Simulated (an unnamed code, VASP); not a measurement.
# Cross-check of ZrO2 between VASP and the unnamed code

One calculation is typed for both programs; each brings its own data sets and cutoff. How far apart do they land?

Method: plane waves, with VASP 6.6.1 beside it; relaxation of cell and atoms at PBE with D3(BJ), in the unnamed code.

## (1) The starting structure

The structure is cubic, space group Fm-3m (No. 225). Conventional cell: a = 5.090 Å, b = 5.090 Å, c = 5.090 Å, α = 90.00°, β = 90.00°, γ = 90.00°. Nearest to Zr lie 8 O at 2.20 Å. Nearest to O lie 4 Zr at 2.20 Å. Farther neighbours and most contacts between anions are not listed.

## (2) VASP: relaxation of cell and atoms, PBE with D3(BJ)

The relaxed volume is the usual yardstick between codes: its relative difference is about their pressure difference at one cell divided by the bulk modulus.

Lines of VASP's logs that name or quote its potential files are left out.

INCAR reads:

```
SYSTEM = ZrO2
PREC = Accurate
ENCUT = 560
EDIFF = 1E-06
NELM = 100
ISMEAR = -1
SIGMA = 0.05
LREAL = .FALSE.
ALGO = Normal
GGA = PE
IVDW = 12
NBANDS = 18
LORBIT = 11
LWAVE = .FALSE.
LCHARG = .FALSE.
KPAR = 2
IBRION = 2
NSW = 60
ISIF = 3
EDIFFG = -0.01
```

POSCAR reads:

```
ZrO2
1.0
    0.0000000000      2.5450000000      2.5450000000
    2.5450000000      0.0000000000      2.5450000000
    2.5450000000      2.5450000000      0.0000000000
Zr O
1 2
Direct
    0.0000000000      0.0000000000      0.0000000000
    0.2500000000      0.2500000000      0.2500000000
    0.7500000000      0.7500000000      0.7500000000
```

KPOINTS reads:

```
Automatic mesh
0
Gamma
8 8 8
0 0 0
```

PAW data sets: Zr_sv and O (PBE family, release 64).

Launch:

```console
$ mpirun -np 2 vasp_std
```

Numbers of over 12 decimals in the logs are rounded to 6 here.

The program printed:

```text
[banner, memory and clock lines left out]
running    2 mpi-ranks, on    1 nodes
 distrk:  each k-point on    1 cores,    2 groups
 distr:  one band on    1 cores,    1 groups

 POSCAR found type information on POSCAR ZrO
 POSCAR found :  2 types and       3 ions
 LDA part: xc-table for (Slater+PW92), standard interpolation
 POSCAR, INCAR and KPOINTS ok, starting setup
 FFT: planning ... GRIDC
 FFT: planning ... GRID_SOFT
 FFT: planning ... GRID
 WAVECAR not read
 entering main loop
       N       E                     dE             d eps       ncg     rms          rms(c)
DAV:   1     0.193132304004E+03    0.19313E+03   -0.15033E+04  1044   0.144E+03
DAV:   2    -0.249687342571E+02   -0.21810E+03   -0.21220E+03  1280   0.370E+02
DAV:   3    -0.345593367828E+02   -0.95906E+01   -0.95515E+01  1402   0.742E+01
DAV:   4    -0.348984526549E+02   -0.33912E+00   -0.33889E+00  1460   0.106E+01
DAV:   5    -0.349034325933E+02   -0.49799E-02   -0.49798E-02  1304   0.132E+00    0.242E+01
DAV:   6    -0.286259337788E+02    0.62775E+01   -0.25662E+01  1100   0.418E+01    0.851E+00
DAV:   7    -0.285907652349E+02    0.35169E-01   -0.13232E+00  1404   0.830E+00    0.664E+00
DAV:   8    -0.285634437510E+02    0.27321E-01   -0.21033E-01  1100   0.451E+00    0.746E-01
DAV:   9    -0.285606297259E+02    0.28140E-02   -0.23087E-02  1300   0.110E+00    0.408E-01
DAV:  10    -0.285620368455E+02   -0.14071E-02   -0.49471E-03  1128   0.720E-01    0.215E-01
DAV:  11    -0.285620686945E+02   -0.31849E-04   -0.17385E-03  1070   0.390E-01    0.196E-01
DAV:  12    -0.285619645942E+02    0.10410E-03   -0.33963E-04  1142   0.170E-01    0.118E-02
DAV:  13    -0.285619658938E+02   -0.12996E-05   -0.11123E-05  1320   0.289E-02    0.972E-03
DAV:  14    -0.285619660424E+02   -0.14860E-06   -0.23404E-06   958   0.116E-02
   1 F= -.29362989E+02 E0= -.29362989E+02  d E =-.293630E+02
 curvature:   0.00 expect dE= 0.000E+00 dE for cont linesearch  0.000E+00
 trial: gam= 0.00000 g(F)=  0.745E-48 g(S)=  0.382E-04 ort = 0.000E+00 (trialstep = 0.100E+01)
 search vector abs. value=  0.382E-04
 reached required accuracy - stopping structural energy minimisation
```

Parts of OUTCAR (step 2):

```text
ion  position               nearest neighbor table
   1  0.000  0.000  0.000-   3 2.20   3 2.20   3 2.20   2 2.20   3 2.20   2 2.20   2 2.20   2 2.20

  LATTYP: Found a face centered cubic cell.
 ALAT       =     5.0900000000

 Subroutine GETGRP returns: Found 48 space group operations
 (whereof 48 operations were pure point group operations)

The static configuration has the point symmetry O_h .

 Found     29 irreducible k-points:

   k-points           NKPTS =     29   k-points in BZ     NKDIM =     29   number of bands    NBANDS=     18

   dimension x,y,z NGX =    28 NGY =   28 NGZ =   28
   dimension x,y,z NGXF=    56 NGYF=   56 NGZF=   56

   ENCUT  =  560.0 eV  41.16 Ry    6.42 a.u.   6.94  6.94  6.94*2*pi/ulx,y,z

   NELECT =      24.0000    total number of electrons

 k-points in reciprocal lattice and weights: Automatic mesh
   0.00000000  0.00000000  0.00000000       0.002
   0.12500000  0.00000000  0.00000000       0.016
   0.25000000  0.00000000  0.00000000       0.016
   0.37500000  0.00000000  0.00000000       0.016
   0.50000000  0.00000000  0.00000000       0.008
   0.12500000  0.12500000  0.00000000       0.012
   0.25000000  0.12500000  0.00000000       0.047
   0.37500000  0.12500000  0.00000000       0.047
   0.50000000  0.12500000  0.00000000       0.047
[...]
-0.37500000  0.50000000  0.12500000       0.023
  -0.25000000  0.50000000  0.25000000       0.012

 average (electrostatic) potential at core
       1 -75.8499       2 -66.5238       3 -66.5238

 E-fermi :   8.1958

 k-point     1 :       0.0000    0.0000    0.0000
  band No.  band energies     occupation
    ...
      8       1.9921      2.00000
      9       1.9921      2.00000
     10       6.6919      2.00000
     11       6.6919      2.00000
     12       6.6919      2.00000
     13      10.5748      0.00000
     14      10.5748      0.00000
     15      13.8027      0.00000
     16      16.5906      0.00000
     17      16.5906      0.00000
    ...

 k-point     2 :       0.1250    0.0000    0.0000
  band No.  band energies     occupation
    ...
      8       2.1424      2.00000
      9       2.4105      2.00000
     10       6.3242      2.00000
     11       6.4130      2.00000
     12       6.4130      2.00000
     13      10.8606      0.00000
     14      10.8606      0.00000
     15      14.2701      0.00000
     16      16.0763      0.00000
     17      16.3636      0.00000
    ...

 k-point     3 :       0.2500    0.0000    0.0000
  band No.  band energies     occupation
    ...
      8       2.5113      2.00000
      9       3.3972      2.00000
     10       5.5909      2.00000
     11       5.9236      2.00000
     12       5.9236      2.00000
     13      11.2715      0.00000
     14      11.2715      0.00000
     15      14.0461      0.00000
     16      15.9376      0.00000
     17      15.9376      0.00000
    ...

 Edisp (eV)   -0.80102

  Total      -0.02812    -0.02812    -0.02812     0.00000     0.00000    -0.00000
  in kB      -1.36664    -1.36664    -1.36664     0.00000     0.00000    -0.00000
  external pressure =       -1.37 kB  Pullay stress =        0.00 kB

  energy-cutoff  :      560.00
  volume of cell :       32.97
      direct lattice vectors                 reciprocal lattice vectors
     0.000000000  2.545000000  2.545000000    -0.196463654  0.196463654  0.196463654
     2.545000000  0.000000000  2.545000000     0.196463654 -0.196463654  0.196463654
     2.545000000  2.545000000  0.000000000     0.196463654  0.196463654 -0.196463654

 POSITION                                       TOTAL-FORCE (eV/Angst)
 -----------------------------------------------------------------------------------
      0.00000      0.00000      0.00000        -0.000000     -0.000000      0.000000
      1.27250      1.27250      1.27250        -0.000000     -0.000000     -0.000000
      3.81750      3.81750      3.81750         0.000000      0.000000      0.000000
 -----------------------------------------------------------------------------------
    total drift:                                0.000000      0.000000      0.000000

  FREE ENERGIE OF THE ION-ELECTRON SYSTEM (eV)
  ---------------------------------------------------
  free  energy   TOTEN  =       -29.3629894430 eV

  energy  without entropy=      -29.3629894430  energy(sigma->0) =      -29.36298944

 reached required accuracy - stopping structural energy minimisation

 total charge
# of ion       s       p       d       tot
------------------------------------------
    1        2.169   6.052   1.306   9.527
    2        1.562   3.539   0.000   5.101
    3        1.562   3.539   0.000   5.101
--------------------------------------------------
tot          5.292  13.131   1.306  19.729

[... 3 further parts left out ...]
```

The gap is read on the k-mesh alone, so it is an upper bound where the band edges lie off the mesh. The run keeps the 48 symmetry operations of its start, so it cannot find a distortion of lower symmetry.

## (3) the unnamed code: relaxation of cell and atoms, PBE with D3(BJ)

The unnamed code runs on its default PAW (the set named soft_2) files.

The same cell, functional, mesh and smearing now go to the unnamed code, which takes its cutoff from its data sets.

input.yaml reads:

```yaml
crystal:
  lattice:
    - [0.0, 2.545, 2.545]
    - [2.545, 0.0, 2.545]
    - [2.545, 2.545, 0.0]
  atoms:
    - { symbol: Zr, position: [0.0, 0.0, 0.0] }
    - { symbol: O, position: [0.25, 0.25, 0.25] }
    - { symbol: O, position: [0.75, 0.75, 0.75] }
hamiltonian:
  xc: pbe
  pseudopotentials: { kind: paw }
  dispersion: d3bj
kpoints:
  mp_grid: { grid: [8, 8, 8] }
scf:
  occupations: { method: fermi_dirac, width: 0.05 }
relax:
  f_tol: 0.01
  max_steps: 60
  cell: { stress_tol: 0.05 }
output:
  forces: true
  stress: true
```

Launch:

```console
$ dft run input.yaml --threads 4 --pin off --max-ram 9216MiB --backend cpu --events-out ev --progress --plain --runs-dir out
```

The program printed:

```text
Engine: dft, aarch64-unknown-linux-gnu
Pseudopotentials: kind: paw
Pseudopotential: Zr, paw, valence charge 12, recommended cutoff 420 eV (normal), Zr.paw
Pseudopotential: O, paw, valence charge 6, recommended cutoff 420 eV (normal), O.paw
Functional definition: PBE
  parameter kappa = 0.804
  parameter beta = 0.066725
  exchange = pbe_x(kappa = kappa, mu = beta*pi^2/3)
  correlation = pbe_c(beta = beta)
Crystal: 3 atoms, lattice volume = 32.968 Å³
Basis set: ecut = 420 eV, 645 PW (Γ), exchange–correlation on 50×50×50 points (8 copies of the dense FFT grid, shifted against one another)
Bands: 16, of which v1, the nominal top of the filled ones, is band 12 counted from 1 (11 counted from 0)
Symmetry: 48 space group operations
Space group: Fm-3m (ITA 225), of the structure as read, at distance tolerance 3.2e-5 Å
k-points: 29 of 512
Non-local potential: Zr, projectors of the file, l = 0: 3, l = 1: 2, l = 2: 2, l = 3: 2
Non-local potential: O, projectors of the file, l = 0: 2, l = 1: 2, l = 2: 1
PAW form: soft (Blöchl's): semilocal exchange-correlation on the pseudo side does not see the compensation charge
PAW one-centre angular grid: Zr, 590 points (default); XC on 64 Gauss nodes
PAW one-centre angular grid: O, 110 points (default); XC on 64 Gauss nodes
Initial density: superposition of atomic densities (neutral atoms: chi_scale 0, normalization atom), corrected by the library's trained network
Initial wavefunctions: pseudopotential atomic-orbital guess
Functional: x = pbe(κ = 0.804, μ = 0.219515), c = pbe(β = 0.066725)
SCF iter   1: F=—  HF=-5324.615902 eV  |F-HF|=—  |Δ(HF+E_count)|=         —  Δρ=2.22e-3  dr2=1.10e-3  ethr=1.77e-3  ⟨swp⟩=5.5  Hψ=2151  notcnv=0
preconditioner: auto → none  [insulator: Δε(μ)=3.392 eV  Ē_g=17.266 eV  σ=0.050 eV  W_gap=1.00  n_scr=14 (ndim 8)  ℏωp=30.3 eV  f_vac=0.022  D(μ)=0.00/eV (n_scr^D=0)  ε∞_Penn≈4.1]
SCF iter   2: F=—  HF=-5324.615765 eV  |F-HF|=—  |Δ(HF+E_count)|=   1.37e-4  Δρ=1.54e-3  dr2=6.12e-4  ethr=4.58e-6  ⟨swp⟩=2.0  Hψ=1081  notcnv=0
SCF iter   3: F=—  HF=-5324.615646 eV  |F-HF|=—  |Δ(HF+E_count)|=   1.19e-4  Δρ=5.86e-4  dr2=1.75e-5  ethr=2.55e-6  ⟨swp⟩=2.0  Hψ=636  notcnv=0
SCF iter   4: F=—  HF=-5324.615812 eV  |F-HF|=—  |Δ(HF+E_count)|=   1.66e-4  Δρ=1.63e-4  dr2=1.49e-6  ethr=7.31e-8  ⟨swp⟩=2.0  Hψ=741  notcnv=0
iter 5 did not close the SCF: its close was put off for the readings that it lacked (scf_convergence_deferred on its scf_iter line)
SCF iter   5: F=-5324.615819 eV  HF=-5324.615819 eV  |F-HF|=4.28e-8  |Δ(HF+E_count)|=   7.14e-6  Δρ=1.35e-5  dr2=1.86e-8  ethr=6.21e-9  ⟨swp⟩=2.0  Hψ=812  notcnv=0
SCF iter   6: F=-5324.615819 eV  HF=-5324.615819 eV  |F-HF|=7.69e-10  |Δ(HF+E_count)|=   5.12e-8  Δρ=2.43e-6  dr2=1.29e-9  ethr=7.75e-11  ⟨swp⟩=2.0  Hψ=1662  notcnv=0
SCF 1 converged in 6 iterations: F = -5324.615819 eV  dr2 = 1.29e-9
  greatest PAW one-centre occupation: 0.995 electrons in one spin orbital (limit 2), on the Zr atom at site 0 (counted from 0), in its partial waves of l = 0
relax step   1: F+E_penalty+E_count = -5324.61581914 eV  Δ(F+E_penalty+E_count) = +0.000e0 eV  max|allowed force component| = 3.469e-18 eV/Å  Δτ_max = 0.0000 Å  P = -0.349 GPa  Ω = 32.968 Å³  (6 SCF iters, dr2 threshold 1.00e-7 eV, accepted)
[...]
relax step   2: F+E_penalty+E_count = -5324.61610164 eV  Δ(F+E_penalty+E_count) = -2.825e-4 eV  max|allowed force component| = 9.059e-18 eV/Å  Δτ_max = 0.0000 Å  P = +0.066 GPa  Ω = 32.914 Å³  energy of the carried Pulay correction = +2.345e-4 eV  (4 SCF iters, dr2 threshold 3.00e-7 eV, accepted)
[...]
relax step   3: F+E_penalty+E_count = -5324.61606612 eV  Δ(F+E_penalty+E_count) = +3.552e-5 eV  max|allowed force component| = 6.168e-18 eV/Å  Δτ_max = 0.0000 Å  P = +0.000 GPa  Ω = 32.922 Å³  energy of the carried Pulay correction = +1.972e-4 eV  (3 SCF iters, dr2 threshold 1.09e-8 eV, accepted)
[...]
relax step   4: F+E_penalty+E_count = -5324.61582652 eV  Δ(F+E_penalty+E_count) = +2.396e-4 eV  max|allowed force component| = 7.324e-18 eV/Å  Δτ_max = 0.0000 Å  P = -0.010 GPa  Ω = 32.922 Å³  stress off target by 1.02e-2 GPa  SCF on the basis re-selected at this cell (its energy is not comparable with the rows above)  (5 SCF iters)
basis re-selected at this cell: Δ(F+E_penalty+E_count) = +2.396e-4 eV, ΔP = -0.010 GPa vs the last step (what re-selecting the basis moved, of the pressure what is left beyond the Pulay correction that the steps carried, after the strain that the cell walked since its last selection, with what the two solves' SCF thresholds leave and, on support functions, any second-order correction that the steps lacked; it is no m [...]
SCF converged after 5 iterations
Free energy (F): -5324.615827 eV
Harris-Foulkes:  -5324.615827 eV  (|F-HF|=9.09e-12)
Internal energy: -5324.615827 eV  (E = F + TS)
E sigma→0 (E₀):  -5324.615827 eV
Fermi energy:    13.876005 eV
--- Per-component energies (eV) ---
  E_band       = -60.295047
  E_kinetic    = 688.122776
  E_local      = -1138.954763  (includes V_loc(G=0)·N_el)
  E_nonlocal   = 171.155544
  E_hartree    = 376.232508
  E_xc         = -312.164752
  E_vxc        = -383.118928  (∫ρ·V_xc dr)
  E_paw        = -3268.862020  (= ΣΔE_a)
  E_vpaw       = -149.969723  (= ΣTr[D̂ρ^β])
  E_aug_tail   = 0.005025  (compensation charges beyond the density's cutoff)
  E_ewald      = -1839.347742
  E_disp       = -0.802401  (pairwise vdW)
  E_smearing   = -0.000000  (= −TS)
  E_closure    = 0.000000  (closes the sum)
  Σ components = -5324.615827   (vs F -5324.615827, Δ=0.00e0)
--- Forces (eV/Å), atoms counted from 1 ---
  atom   1  Zr    -0.00000000     0.00000000     0.00000000
  atom   2  O      0.00000000     0.00000000    -0.00000000
  atom   3  O      0.00000000    -0.00000000    -0.00000000
  max |Σ_I F_I| component: 8.10e-18 eV/Å
--- Stress (GPa, compression-positive) ---
       -0.010229      -0.000000      -0.000000
       -0.000000      -0.010229      -0.000000
       -0.000000       0.000000      -0.010229
  P = ⅓ Tr σ = -0.0102 GPa (-0.102 kbar)
--- Relaxed structure (3 steps of the walk, 3 accepted, 1 SCFs on fresh bases) ---
  F+E_penalty+E_count = -5324.61582652 eV   max|allowed force component| = 7.324e-18 eV/Å   (the final SCF, on the basis selected at the relaxed cell)
  cell:  # Å, volume = 32.9224 Å³
    - [0, 2.543825, 2.543825]
    - [2.543825, 0, 2.543825]
    - [2.543825, 2.543825, 0]
  atoms:
    - { symbol: Zr, position: [0, 0, 0] }
    - { symbol: O, position: [0.25, 0.25, 0.25] }
    - { symbol: O, position: [0.75, 0.75, 0.75] }
```

Wall time 0.98 s (4 threads of Arm Neoverse V2, shared host); peak memory 0.31 GiB; 2.9 s of CPU time.

## (4) Comparison

Known differences besides the PAW data sets themselves: both relaxations stop at a tolerance, which leaves soft axes loose, and VASP keeps its plane-wave basis; the cutoff is 420 eV in the unnamed code and 560 eV in VASP; VASP leaves aspherical gradient terms in its spheres out (LASPH is not set), the unnamed code keeps them; the unnamed code adds a Pulay correction to the stress that steers its cell, VASP none. Total energies have different zeros and are not compared.

The two programs side by side:

```csv
quantity,unnamed code,VASP,difference
volume (Å³),32.92,32.97,-0.14 %
"edge a after relaxation, in the typed setting (Å)",3.598,3.599,-0.05 %
```

The walks stopped with -0.01 GPa left in the unnamed code and -0.14 GPa in VASP; each walk ends within a tolerance, so the volume difference is uncertain by about these residues over the bulk modulus, most in soft cells.

## (5) Outcome

* difference in volume (relaxation of cell and atoms, PBE with D3(BJ)): -0.14 %

What this shows: The difference in volume is -0.14 % (relaxation of cell and atoms, PBE with D3(BJ)), within the 1.2 % picked in this series as the mark of a large difference, as far as the stopping tolerances let one tell. How closely two codes agree says nothing of how well the functional describes the real material.

[Lines on the potential files, build, host, timing and source positions are cut from VASP's logs without a mark.]

[Logs are printed without paths, hosts, clocks, repeated set-up lines and the standing remarks that a program may print on its own settings, such as how far it seeks lower states.]

[Hosts, paths, dates, database ids (printed as entryN), source tags and the programs' standing remarks are cut or masked in the printed files.]
